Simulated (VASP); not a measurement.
# TlB15P16 (a cell with a defect) in VASP: single point with PBE

Aim: the single point of TlB15P16 (a cell with a defect) with PBE.

Everything below comes from runs of VASP 6.6.1. Logs are shortened: lines on timing, memory, paths and dates and some standing lists are left out, and cuts for length are marked.

## 1. The cell of the first run

The cell holds a defect, 32 atoms: a = 7.878 Å, b = 7.878 Å, c = 7.878 Å, α = 109.47°, β = 109.47°, γ = 109.47°.

## 2. Single point, PBE

The input, INCAR:

```
PREC = Accurate ; ENCUT = 520
EDIFF = 1E-6 ; ISMEAR = 0
SIGMA = 0.01 ; LREAL = Auto
LASPH = True ; NELM = 60
ALGO = Normal ; ISIF = 2
LWAVE = False ; LCHARG = False
GGA = PE ; NBANDS = 91
```

The input, KPOINTS:

```
Automatic mesh
0
Gamma
  3 3 3
```

The input, POSCAR:

```
TlB15P16
1.0
   -4.5481928018     -4.5481928018      4.5481928018
    4.5481928018     -4.5481928018     -4.5481928018
    4.5481928018      4.5481928018      4.5481928018
Tl B P
1 15 16
Direct
    0.2500000000      0.5000000000      0.2500000000
   -0.0051457590      0.5000000000      0.5072158013
    0.5072158013      0.2448542410      0.2500000000
    0.2500000000      0.2448542410      0.5072158013
   -0.0072158013      0.2427841987      0.7376384397
    0.7500000000      0.5000000000      0.7500000000
    0.5072158013      0.5000000000     -0.0051457590
   -0.0051457590      0.7572158013      0.2500000000
    0.7500000000      0.0000000000      0.2500000000
    0.5051457590      0.0123615603      0.5051457590
    0.2500000000      0.0000000000      0.7500000000
   -0.0072158013     -0.0123615603     -0.0072158013
    0.7376384397      0.2427841987     -0.0072158013
    0.7623615603      0.7551457590      0.5051457590
    0.5051457590      0.7551457590      0.7623615603
    0.2500000000      0.7572158013     -0.0051457590
    0.2500000000      0.7983325365      0.2500000000
    0.0072730380      0.7545557245      0.5045557245
    0.5483325365      0.5000000000      0.2500000000
    0.2500000000      0.5000000000      0.5483325365
   -0.0045557245      0.5000000000      0.7527173135
    0.7472826865      0.7427269620      0.7472826865
    0.5045557245      0.7545557245      0.0072730380
   -0.0045557245      0.0027173135      0.2500000000
    0.7527173135      0.2454442755      0.2500000000
    0.5045557245      0.2572730380      0.5045557245
    0.2500000000      0.2454442755      0.7527173135
   -0.0483325365      0.2016674635     -0.0483325365
    0.7527173135      0.5000000000     -0.0045557245
    0.7472826865     -0.0027173135      0.4927269620
    0.4927269620     -0.0027173135      0.7472826865
    0.2500000000      0.0027173135     -0.0045557245
```

Potentials or basis: VASP PAW PBE potentials, release 64 (Tl_d, B, P).

The run is started by

```console
> cat potpaw_PBE.64/Tl_d/POTCAR potpaw_PBE.64/B/POTCAR potpaw_PBE.64/P/POTCAR > POTCAR
> mpirun -np 1 vasp_std > vasp.out
```

OUTCAR:

```text
PREC = Accurate
   ENCUT = 520
   EDIFF = 1E-6
   ISMEAR = 0
   LREAL = Auto
   LASPH = True
   NELM = 60
   ISIF = 2
   GGA = PE

 ion  position               nearest neighbor table
   1  0.250  0.500  0.250-  17 2.35  19 2.35  20 2.35  28 2.35
   2  0.995  0.500  0.507-  20 1.93  21 1.93  18 1.98  25 1.98
   3  0.507  0.245  0.250-  19 1.93  25 1.93  26 1.98  32 1.98
   4  0.250  0.245  0.507-  20 1.93  27 1.93  26 1.98  24 1.98
   5  0.993  0.243  0.738-  28 1.93  30 1.93  21 1.98  27 1.98
   6  0.750  0.500  0.750-  22 1.93  26 1.93  21 1.93  29 1.93
[... 24 lines left out ...]
  31  0.493  0.997  0.747-  11 1.93  13 1.93  10 1.98  15 1.98
  32  0.250  0.003  0.995-  11 1.93  16 1.93   3 1.98  12 1.98

  LATTYP: Found a body centered cubic cell.
 ALAT       =     9.0963856036

  Lattice vectors:

 A1 = (  -4.5481928018,  -4.5481928018,   4.5481928018)
 A2 = (   4.5481928018,  -4.5481928018,  -4.5481928018)
 A3 = (   4.5481928018,   4.5481928018,   4.5481928018)

Analysis of symmetry for initial positions (statically):
=====================================================================
 Subroutine PRICEL returns:
 Original cell was already a primitive cell.

 Routine SETGRP: Setting up the symmetry group for a
 body centered cubic supercell.

 Subroutine GETGRP returns: Found 24 space group operations
 (whereof  2 operations were pure point group operations)
 out of a pool of 48 trial point group operations.

The static configuration has the point symmetry C_1h.
 The point group associated with its full space group is T_d .

Analysis of symmetry for dynamics (positions and initial velocities):
=====================================================================
 Subroutine PRICEL returns:
 Original cell was already a primitive cell.

 Routine SETGRP: Setting up the symmetry group for a
 body centered cubic supercell.

 Subroutine GETGRP returns: Found 24 space group operations
 (whereof  2 operations were pure point group operations)
 out of a pool of 48 trial point group operations.

The dynamic configuration has the point symmetry C_1h.
 The point group associated with its full space group is T_d .

 Subroutine INISYM returns: Found 24 space group operations
 (whereof  2 operations are pure point group operations),
 and found     1 'primitive' translations

----------------------------------------------------------------------------------------

                                     Primitive cell

  volume of cell :     376.3367

  direct lattice vectors                    reciprocal lattice vectors
    -4.548192802 -4.548192802  4.548192802     0.000000000 -0.109933774  0.109933774
     4.548192802 -4.548192802 -4.548192802     0.109933774 -0.109933774  0.000000000
     4.548192802  4.548192802  4.548192802     0.109933774  0.000000000  0.109933774

  length of vectors
     7.877701015  7.877701015  7.877701015     0.155469834  0.155469834  0.155469834

  position of ions in fractional coordinates (direct lattice)
     0.250000000  0.500000000  0.250000000
     0.994854241  0.500000000  0.507215801
     0.507215801  0.244854241  0.250000000
     0.250000000  0.244854241  0.507215801
     0.992784199  0.242784199  0.737638440
     0.750000000  0.500000000  0.750000000
[... 24 lines left out ...]
     0.492726962  0.997282687  0.747282687
     0.250000000  0.002717313  0.995444275

  ion indices of the primitive-cell ions
   primitive index   ion index
                 1           1
                 2           2
                 3           3
                 4           4
                 5           5
                 6           6
[... 24 lines left out ...]
                31          31
                32          32

----------------------------------------------------------------------------------------

 KPOINTS: Automatic mesh

Automatic generation of k-mesh.
 Grid dimensions read from file:
 generate k-points for:    3    3    3

 Generating k-lattice:

  Cartesian coordinates                     Fractional coordinates (reciprocal lattice)
     0.000000000 -0.036644591  0.036644591     0.333333333  0.000000000  0.000000000
     0.036644591 -0.036644591  0.000000000     0.000000000  0.333333333  0.000000000
     0.036644591  0.000000000  0.036644591     0.000000000  0.000000000  0.333333333

  Length of vectors
     0.051823278  0.051823278  0.051823278

  Shift w.r.t. Gamma in fractional coordinates (k-lattice)
     0.000000000  0.000000000  0.000000000

 Subroutine IBZKPT returns following result:
 ===========================================

 Found      4 irreducible k-points:

 Following reciprocal coordinates:
            Coordinates               Weight
  0.000000  0.000000  0.000000      1.000000
  0.333333  0.000000  0.000000     12.000000
  0.333333  0.333333  0.000000      8.000000
 -0.333333  0.333333  0.333333      6.000000
   k-points           NKPTS =      4   k-points in BZ     NKDIM =      4   number of bands    NBANDS=     91
   number of dos      NEDOS =    301   number of ions     NIONS =     32
   total plane-waves  NPLWV = 216000
   dimension x,y,z NGX =    60 NGY =   60 NGZ =   60
   dimension x,y,z NGXF=   120 NGYF=  120 NGZF=  120
   ions per type =               1  15  16
   NGX,Y,Z   is equivalent  to a cutoff of  12.66, 12.66, 12.66 a.u.
   NGXF,Y,Z  is equivalent  to a cutoff of  25.32, 25.32, 25.32 a.u.
 SYSTEM =  unknown system
   PREC   = accura    normal or accurate (medium, high low for compatibility)
   ISTART =      0    job   : 0-new  1-cont  2-samecut
   ICHARG =      2    charge: 1-file 2-atom 10-const
   ISPIN  =      1    spin polarized calculation?
   LNONCOLLINEAR =      F non collinear calculations
   LSORBIT =      F    spin-orbit coupling
   LASPH  =      T    aspherical Exc in radial PAW
   ENCUT  =  520.0 eV  38.22 Ry    6.18 a.u.  14.65 14.65 14.65*2*pi/ulx,y,z
   NELM   =     60;   NELMIN=  2; NELMDL= -5     # of ELM steps
   EDIFF  = 0.1E-05   stopping-criterion for ELM
   LREAL  =      T    real-space projection
   EDIFFG = 0.1E-04   stopping-criterion for IOM
   NSW    =      0    number of steps for IOM
[... 5 lines left out ...]
   TEBEG  =    0.0;   TEEND  =   0.0 temperature during run
   PSTRESS=    0.0 pullay stress
   NELECT =     138.0000    total number of electrons
   NUPDOWN=      -1.0000    fix difference up-down
   EMIN   =  10.00;   EMAX   =-10.00  energy-range for DOS
   EFERMI =   0.00;   METHOD = LEGACY
   ISMEAR =     0;   SIGMA  =   0.01  broadening in eV -4-tet -1-fermi 0-gaus
   EFERMI_NEDOS =   21; number of points for ismear=-14 and -15
   IALGO  =     38    algorithm
   IMIX   =      4    mixing-type and parameters
     AMIX     =   0.40;   BMIX     =  1.00
     AMIX_MAG =   1.60;   BMIX_MAG =  1.00
  volume/ion in A,a.u.               =      11.76        79.36
  Fermi-wavevector in a.u.,A,eV,Ry     =   1.171770  2.214324 18.681407  1.373045
  Thomas-Fermi vector in A             =   2.308209
   LORBIT       =      0    0 simple, 1 ext, 2 COOP (PROOUT), +10 PAW based schemes
   GGA     = PE    functional components
   LHFCALC =     F    Hartree Fock is set to
   AEXX    =    0.0000 exact exchange contribution
   IVDW    =     0    specifies the selected vdW correction
   LEPSILON=     F    determine dielectric tensor
   LRPA    =     F    only Hartree local field effects (RPA)
 non-spin polarized calculation
 Gauss-broadening in eV      SIGMA  =   0.01
  energy-cutoff  :      520.00
  volume of cell :      376.34
 maximum number of plane-waves:     10158
 NGX is ok and might be reduce to    60
   NGX = 29   NGY = 29   NGZ = 29

 number of electron     138.0000002 magnetization

 Free energy of the ion-electron system (eV)
  ---------------------------------------------------
  ext. energy  EPLUGINS =         0.00000000
  ---------------------------------------------------
  free energy    TOTEN  =      -196.55184357 eV

  energy without entropy =     -196.55184357  energy(sigma->0) =     -196.55184357

 E-fermi :   8.3406     XC(G=0): -11.0684

 val. band max:        8.2922537273   @ k =   0.0000   0.0000   0.0000
 cond. band min:       8.6815638800   @ k =   0.0000   0.0000   0.0000
 fundamental gap:      0.3893101526
 Fermi energy:         8.3406113384

 k-point     1 :       0.0000    0.0000    0.0000
  band No.  band energies     occupation
      1      -7.7270      2.00000
      2      -5.4875      2.00000
      3      -5.4875      2.00000
      4      -5.4875      2.00000
      5      -5.0057      2.00000
      6      -5.0057      2.00000
[... 73 lines left out ...]
     80      11.4136      0.00000
     81      11.4136      0.00000

 k-point     2 :       0.3333    0.0000    0.0000
  band No.  band energies     occupation
      1      -7.3999      2.00000
      2      -6.4502      2.00000
      3      -5.7822      2.00000
      4      -5.6919      2.00000
      5      -5.4765      2.00000
      6      -5.3146      2.00000
[... 73 lines left out ...]
     80      11.7140      0.00000
     81      11.7656      0.00000

 k-point     3 :       0.3333    0.3333    0.0000
  band No.  band energies     occupation
      1      -6.8163      2.00000
      2      -6.8163      2.00000
      3      -6.6327      2.00000
      4      -5.8700      2.00000
      5      -5.0882      2.00000
      6      -5.0882      2.00000
[... 73 lines left out ...]
     80      11.2519      0.00000
     81      11.2519      0.00000

 k-point     4 :      -0.3333    0.3333    0.3333
  band No.  band energies     occupation
      1      -7.0771      2.00000
      2      -6.2254      2.00000
      3      -6.2254      2.00000
      4      -6.1459      2.00000
      5      -5.8539      2.00000
      6      -5.2978      2.00000
[... 73 lines left out ...]
     80      11.8172      0.00000
     81      11.8921      0.00000
 [bands above 81 left out]

------------------------ aborting loop because EDIFF is reached ----------------------------------------

  FORCE on cell =-STRESS in cart. coord.  units (eV):
  Direction    XX          YY          ZZ          XY          YZ          ZX
  --------------------------------------------------------------------------------------
  -------------------------------------------------------------------------------------
  Total       24.0517273     24.0517273     24.0517273      0.0000000      0.0000000     -0.0000000
  in kB      102.3953567    102.3953567    102.3953567      0.0000000      0.0000000     -0.0000000
  external PRESSURE =     102.3953567 kB  Pullay stress =       0.0000000 kB

 VOLUME and BASIS-vectors are now :
 -----------------------------------------------------------------------------
  energy-cutoff  :      520.00
  volume of cell :      376.34
      direct lattice vectors                 reciprocal lattice vectors
    -4.548192802 -4.548192802  4.548192802     0.000000000 -0.109933774  0.109933774
     4.548192802 -4.548192802 -4.548192802     0.109933774 -0.109933774  0.000000000
     4.548192802  4.548192802  4.548192802     0.109933774  0.000000000  0.109933774

 POSITION                                       TOTAL-FORCE (eV/Angst)
 -----------------------------------------------------------------------------------
      2.27410     -2.27410      0.00000        -0.000000      0.000000      0.000000
      0.05622     -4.49197      4.55761        -0.002721     -0.002721      0.001798
     -0.05622     -2.28351      2.33032         0.002721     -0.001798     -0.002721
      2.28351      0.05622      2.33032         0.001798     -0.002721     -0.002721
     -0.05622     -2.26468      6.76607         0.002721      0.001798      0.002721
      2.27410     -2.27410      4.54819        -0.000000     -0.000000      0.000000
[... 24 lines left out ...]
      5.69360     -3.37807      1.10397         0.000956      0.001015     -0.001015
      3.40278      3.37807      5.65216        -0.000956     -0.001015     -0.001015
 -----------------------------------------------------------------------------------
    total drift:                                0.000002     -0.000004      0.000002

  FREE ENERGIE OF THE ION-ELECTRON SYSTEM (eV)
  ---------------------------------------------------
  free  energy   TOTEN  =      -196.5518435728 eV

  energy  without entropy=     -196.5518435728  energy(sigma->0) =     -196.55184357
```

Wall time 3.9 min (1 thread of Intel Xeon Platinum 8488C (Sapphire Rapids), shared host); peak memory 0.51 GiB.

What came out:

| Item | Value |
| --- | --- |
| Free energy | -196.5518 eV |
| Pressure | 10.2 GPa |
| Largest force | 0.021 eV/Å |
| Band gap on the k mesh | 0.39 eV |

Forces on the atoms (eV/Å):
```
Tl   0.000  0.000  0.000
B   -0.003 -0.003  0.002
B    0.003 -0.002 -0.003
B    0.002 -0.003 -0.003
B    0.003  0.002  0.003
B    0.000  0.000  0.000
B    0.003  0.003  0.002
B   -0.003 -0.002  0.003
B    0.000  0.000  0.000
B   -0.003  0.003 -0.002
B    0.000  0.000  0.000
B    0.003 -0.003 -0.002
B   -0.002 -0.003  0.003
B   -0.002  0.003 -0.003
B   -0.003  0.002 -0.003
B    0.002  0.003  0.003
P   -0.012  0.012  0.012
P    0.001 -0.001  0.001
P    0.012  0.012 -0.012
P   -0.012 -0.012 -0.012
P    0.001  0.001 -0.001
P   -0.001  0.001  0.001
P    0.001 -0.001  0.001
P    0.001  0.001 -0.001
P   -0.001  0.001  0.001
P    0.001 -0.001  0.001
P   -0.001  0.001  0.001
P    0.012 -0.012  0.012
P   -0.001 -0.001 -0.001
P   -0.001 -0.001 -0.001
P    0.001  0.001 -0.001
P   -0.001 -0.001 -0.001
```

Caveat: spin-orbit coupling is left out, which moves the levels of the heavy elements.
